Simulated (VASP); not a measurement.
# Si in VASP: notebook, part 2 of 2

VASP 6.6.1. The steps go on from the part before.

### 3 Single point, PBEsol (clean slab, lower half held)

The input, INCAR:

```
PREC     = Accurate       # precision mode
ENCUT    = 520            # plane-wave cutoff, eV
EDIFF    = 1E-6           # SCF threshold, eV
ISMEAR   = 0              # smearing method
SIGMA    = 0.05           # smearing width, eV
LREAL    = False          # projectors in reciprocal space
LASPH    = True           # aspherical terms in the spheres
NELM     = 80             # most SCF steps
ALGO     = Normal         # electronic algorithm
ISIF     = 2              # what is computed and relaxed
LWAVE    = False          # write WAVECAR
LCHARG   = False          # write CHGCAR
LDIPOL   = True         
IDIPOL   = 3            
DIPOL    = 0.5 0.5 0.500
GGA      = PS             # functional
NBANDS   = 26             # bands
```

The input, KPOINTS:

```
regular mesh
0
Gamma
  9 9 1
```

The input, POSCAR:

```
Si
1.0
    3.8248883485      0.0000000000      0.0000000000
   -1.9124441742      3.3124504764      0.0000000000
    0.0000000000      0.0000000000     27.2832821802
Si
8
Direct
    0.6666666667      0.3333333333      0.3115460942
    0.3333333333      0.6666666667      0.3407519222
    0.3333333333      0.6666666667      0.4274467554
    0.6666666667      0.3333333333      0.4566525834
    0.6666666667      0.3333333333      0.5431639484
    0.3333333333      0.6666666667      0.5719308159
    0.3333333333      0.6666666667      0.6603598768
    0.6666666667      0.3333333333      0.6850719624
```

Potentials or basis: VASP PAW PBE potentials, release 64 (Si).

Command:

```
$ cat potpaw_PBE.64/Si/POTCAR > POTCAR
$ mpirun -np 1 vasp_std > vasp.out
```

OUTCAR:

```text
PREC = Accurate
   ENCUT = 520
   EDIFF = 1E-6
   ISMEAR = 0
   LREAL = False
   LASPH = True
   NELM = 80
   ISIF = 2
   GGA = PS

 ion  position               nearest neighbor table
   1  0.667  0.333  0.312-   2 2.35   2 2.35   2 2.35
   2  0.333  0.667  0.341-   1 2.35   1 2.35   1 2.35   3 2.37
   3  0.333  0.667  0.427-   4 2.35   4 2.35   4 2.35   2 2.37
   4  0.667  0.333  0.457-   3 2.35   3 2.35   3 2.35   5 2.36
   5  0.667  0.333  0.543-   6 2.34   6 2.34   6 2.34   4 2.36
   6  0.333  0.667  0.572-   5 2.34   5 2.34   5 2.34   7 2.41
   7  0.333  0.667  0.660-   8 2.31   8 2.31   8 2.31   6 2.41
   8  0.667  0.333  0.685-   7 2.31   7 2.31   7 2.31

  LATTYP: Found a hexagonal cell.
 ALAT       =     3.8248883485
 C/A-ratio  =     7.1330924446

  Lattice vectors:

 A1 = (   3.8248883485,   0.0000000000,   0.0000000000)
 A2 = (  -1.9124441742,   3.3124504764,   0.0000000000)
 A3 = (   0.0000000000,   0.0000000000,  27.2832821802)

Analysis of symmetry for initial positions (statically):
=====================================================================
 Subroutine PRICEL returns:
 Original cell was already a primitive cell.

 Routine SETGRP: Setting up the symmetry group for a
 hexagonal supercell.

 Subroutine GETGRP returns: Found  6 space group operations
 (whereof  6 operations were pure point group operations)
 out of a pool of 24 trial point group operations.

The static configuration has the point symmetry C_3v.

Analysis of symmetry for dynamics (positions and initial velocities):
=====================================================================
 Subroutine PRICEL returns:
 Original cell was already a primitive cell.

 Routine SETGRP: Setting up the symmetry group for a
 hexagonal supercell.

 Subroutine GETGRP returns: Found  6 space group operations
 (whereof  6 operations were pure point group operations)
 out of a pool of 24 trial point group operations.

The dynamic configuration has the point symmetry C_3v.

 Subroutine INISYM returns: Found  6 space group operations
 (whereof  6 operations are pure point group operations),
 and found     1 'primitive' translations

----------------------------------------------------------------------------------------

                                     Primitive cell

  volume of cell :     345.6725

  direct lattice vectors                    reciprocal lattice vectors
     3.824888349  0.000000000  0.000000000     0.261445540  0.150945653  0.000000000
    -1.912444174  3.312450476  0.000000000     0.000000000  0.301891306  0.000000000
     0.000000000  0.000000000 27.283282180     0.000000000  0.000000000  0.036652482

  length of vectors
     3.824888349  3.824888348 27.283282180     0.301891306  0.301891306  0.036652482

  position of ions in fractional coordinates (direct lattice)
     0.666666667  0.333333333  0.311546094
     0.333333333  0.666666667  0.340751922
     0.333333333  0.666666667  0.427446755
     0.666666667  0.333333333  0.456652583
     0.666666667  0.333333333  0.543163948
     0.333333333  0.666666667  0.571930816
     0.333333333  0.666666667  0.660359877
     0.666666667  0.333333333  0.685071962

  ion indices of the primitive-cell ions
   primitive index   ion index
                 1           1
                 2           2
                 3           3
                 4           4
                 5           5
                 6           6
                 7           7
[... 47 lines left out ...]
   ions per type =               8
   NGX,Y,Z   is equivalent  to a cutoff of  12.17, 12.17, 12.80 a.u.
   NGXF,Y,Z  is equivalent  to a cutoff of  24.34, 24.34, 25.59 a.u.
 SYSTEM =  unknown system
   PREC   = accura    normal or accurate (medium, high low for compatibility)
   ISTART =      0    job   : 0-new  1-cont  2-samecut
   ICHARG =      2    charge: 1-file 2-atom 10-const
   ISPIN  =      1    spin polarized calculation?
   LNONCOLLINEAR =      F non collinear calculations
   LSORBIT =      F    spin-orbit coupling
   LASPH  =      T    aspherical Exc in radial PAW
   ENCUT  =  520.0 eV  38.22 Ry    6.18 a.u.   7.11  7.11 50.73*2*pi/ulx,y,z
   NELM   =     80;   NELMIN=  2; NELMDL= -5     # of ELM steps
   EDIFF  = 0.1E-05   stopping-criterion for ELM
   LREAL  =      F    real-space projection
   EDIFFG = 0.1E-04   stopping-criterion for IOM
   NSW    =      0    number of steps for IOM
   IBRION =     -1    ionic relax: 0-MD 1-quasi-New 2-CG
   NFREE  =      0    steps in history (QN), initial steepest desc. (CG)
   ISIF   =      2    stress and relaxation
   ISYM   =      2    0-nonsym 1-usesym 2-fastsym
   POTIM  = 0.5000    time-step for ionic-motion
   TEBEG  =    0.0;   TEEND  =   0.0 temperature during run
   PSTRESS=    0.0 pullay stress
   NELECT =      32.0000    total number of electrons
   NUPDOWN=      -1.0000    fix difference up-down
   EMIN   =  10.00;   EMAX   =-10.00  energy-range for DOS
   EFERMI =   0.00;   METHOD = LEGACY
   ISMEAR =     0;   SIGMA  =   0.05  broadening in eV -4-tet -1-fermi 0-gaus
   EFERMI_NEDOS =   21; number of points for ismear=-14 and -15
   IALGO  =     38    algorithm
   IMIX   =      4    mixing-type and parameters
     AMIX     =   0.40;   BMIX     =  1.00
     AMIX_MAG =   1.60;   BMIX_MAG =  1.00
  volume/ion in A,a.u.               =      43.21       291.59
  Fermi-wavevector in a.u.,A,eV,Ry     =   0.740576  1.399487  7.462163  0.548453
  Thomas-Fermi vector in A             =   1.835012
   LORBIT       =      0    0 simple, 1 ext, 2 COOP (PROOUT), +10 PAW based schemes
   GGA     = PS    functional components
   LHFCALC =     F    Hartree Fock is set to
   AEXX    =    0.0000 exact exchange contribution
   IVDW    =     0    specifies the selected vdW correction
   LEPSILON=     F    determine dielectric tensor
   LRPA    =     F    only Hartree local field effects (RPA)
 non-spin polarized calculation
 Gauss-broadening in eV      SIGMA  =   0.05
  energy-cutoff  :      520.00
  volume of cell :      345.67
 maximum number of plane-waves:      9393
   NGX = 15   NGY = 15   NGZ =101

 dipolmoment           0.000000      0.000000      0.008874 electrons x Angstroem

 number of electron      31.9999998 magnetization

 dipolmoment           0.000000      0.000000     -0.009039 electrons x Angstroem

 Free energy of the ion-electron system (eV)
  ---------------------------------------------------
  ext. energy  EPLUGINS =         0.00000000
  ---------------------------------------------------
  free energy    TOTEN  =       -43.16398537 eV

  energy without entropy =      -43.15895671  energy(sigma->0) =      -43.16147104

 E-fermi :   0.0813     XC(G=0):  -4.9557

 val. band max:        0.0365896026   @ k =   0.1111  -0.0000   0.0000
 cond. band min:       0.1155767450   @ k =   0.3333   0.2222   0.0000
 fundamental gap:      0.0789871424
 Fermi energy:         0.0812529807

 k-point     1 :       0.0000    0.0000    0.0000
  band No.  band energies     occupation
      1     -11.7656      2.00000
      2     -11.2401      2.00000
      3     -10.5137      2.00000
      4      -9.8264      2.00000
      5      -6.1982      2.00000
      6      -4.5718      2.00000
[... 337 lines left out ...]
     25       6.0475      0.00000
     26       6.1406      0.00000

------------------------ aborting loop because EDIFF is reached ----------------------------------------

 vacuum level on the upper side and lower side of the slab       (xc-potential included)        -0.222        -0.075

  FORCE on cell =-STRESS in cart. coord.  units (eV):
  Direction    XX          YY          ZZ          XY          YZ          ZX
  --------------------------------------------------------------------------------------
  -------------------------------------------------------------------------------------
  Total        0.4202758      0.4202758     -0.1776088      0.0000000      0.0000000      0.0000000
  in kB        1.9479608      1.9479608     -0.8232093      0.0000000      0.0000000      0.0000000
  external PRESSURE =       1.0242374 kB  Pullay stress =       0.0000000 kB

 VOLUME and BASIS-vectors are now :
 -----------------------------------------------------------------------------
  energy-cutoff  :      520.00
  volume of cell :      345.67
      direct lattice vectors                 reciprocal lattice vectors
     3.824888349  0.000000000  0.000000000     0.261445540  0.150945653  0.000000000
    -1.912444174  3.312450476  0.000000000     0.000000000  0.301891306  0.000000000
     0.000000000  0.000000000 27.283282180     0.000000000  0.000000000  0.036652482

 POSITION                                       TOTAL-FORCE (eV/Angst)
 -----------------------------------------------------------------------------------
      1.91244      1.10415      8.50000        -0.000000     -0.000000      0.518163
     -0.00000      2.20830      9.29683         0.000000     -0.000000     -0.682099
     -0.00000      2.20830     11.66215        -0.000000     -0.000000      0.221979
      1.91244      1.10415     12.45898        -0.000000     -0.000000     -0.064990
      1.91244      1.10415     14.81930         0.000000     -0.000000      0.024278
     -0.00000      2.20830     15.60415        -0.000000     -0.000000      0.019419
     -0.00000      2.20830     18.01678         0.000000     -0.000000     -0.024568
      1.91244      1.10415     18.69101        -0.000000      0.000000     -0.012183
 -----------------------------------------------------------------------------------
    total drift:                                0.000000     -0.000000      0.000021

  FREE ENERGIE OF THE ION-ELECTRON SYSTEM (eV)
  ---------------------------------------------------
  free  energy   TOTEN  =       -43.1639853690 eV

  energy  without entropy=      -43.1589567127  energy(sigma->0) =      -43.16147104

 vacuum level on the upper side and lower side of the slab         4.680         4.786
```

Wall time 3.6 min (1 thread of Intel Xeon Platinum 8488C (Sapphire Rapids), shared host); peak memory 0.41 GiB.

Results:

* Free energy: -43.1640 eV
* Largest force: 0.682 eV/Å
* Band gap on the k mesh: none (metal or under the smearing width)

Forces in eV/Å, atoms in the order of the input:
```
Si   0.000  0.000  0.518
Si   0.000  0.000 -0.682
Si   0.000  0.000  0.222
Si   0.000  0.000 -0.065
Si   0.000  0.000  0.024
Si   0.000  0.000  0.019
Si   0.000  0.000 -0.025
Si   0.000  0.000 -0.012
```

Levels at points of the mesh, in eV from the Fermi level:
```tsv
k point	band 13	band 14	band 15	band 16	band 17	band 18	band 19	band 20
(0.00, 0.00, 0.00)	-0.31	-0.27	0.14	0.14	0.73	1.40	1.93	2.46
```

Caveat: the PAW data sets were made with another functional, which shifts forces and pressure a little.

### 4 Single point, PBEsol (clean slab, lower half held)

The input, INCAR:

```
PREC = Accurate ; ENCUT = 520
EDIFF = 1E-7 ; ISMEAR = 0
SIGMA = 0.05 ; LREAL = F
LASPH = T ; NELM = 60
ALGO = Normal ; ISIF = 2
LWAVE = F ; LCHARG = F
LDIPOL = T ; IDIPOL = 3
DIPOL = 0.5 0.5 0.500 ; GGA = PS
NBANDS = 31
```

The input, KPOINTS:

```
Automatic mesh
0
Gamma
  9 9 1
```

The input, POSCAR:

```
Si
1.0
    3.8248883530      0.0000000000      0.0000000000
   -1.9124441765      3.3124504803      0.0000000000
    0.0000000000      0.0000000000     30.4454326342
Si
10
Direct
    0.3333333333      0.6666666667      0.2791880182
    0.6666666667      0.3333333333      0.3053604446
    0.6666666667      0.3333333333      0.3830509025
    0.3333333333      0.6666666667      0.4092233289
    0.3333333333      0.6666666667      0.4869137868
    0.6666666667      0.3333333333      0.5132164806
    0.6666666667      0.3333333333      0.5911098603
    0.3333333333      0.6666666667      0.6166973119
    0.3333333333      0.6666666667      0.6955579258
    0.6666666667      0.3333333333      0.7174966845
```

Command:

```
$ cat potpaw_PBE.64/Si/POTCAR > POTCAR
$ mpirun -np 1 vasp_std > vasp.out
```

Run time: 4.5 min. Hardware: 1 thread of Intel Xeon 6975P-C (Granite Rapids), shared host; peak memory 0.49 GiB.

The run converged. Its results:

```yaml
Free_energy: -54.5812 eV
Largest_force: 0.670 eV/Å
Band_gap_on_the_k_mesh: none (metal or under the smearing width)
```

Forces in eV/Å, atoms in the order of the input:
```
Si   0.000  0.000  0.547
Si   0.000  0.000 -0.670
Si   0.000  0.000  0.207
Si   0.000  0.000 -0.113
Si   0.000  0.000  0.020
Si   0.000  0.000  0.003
Si   0.000  0.000 -0.006
Si   0.000  0.000  0.009
Si   0.000  0.000 -0.004
Si   0.000  0.000  0.006
```

Levels at points of the mesh, in eV from the Fermi level:
```
           k point  band 18  band 19  band 20  band 21  band 22  band 23
(0.00, 0.00, 0.00)    -0.03     0.15     0.15     0.63     1.28     1.69
```

Caveat: the PAW data sets were made with another functional, which shifts forces and pressure a little.
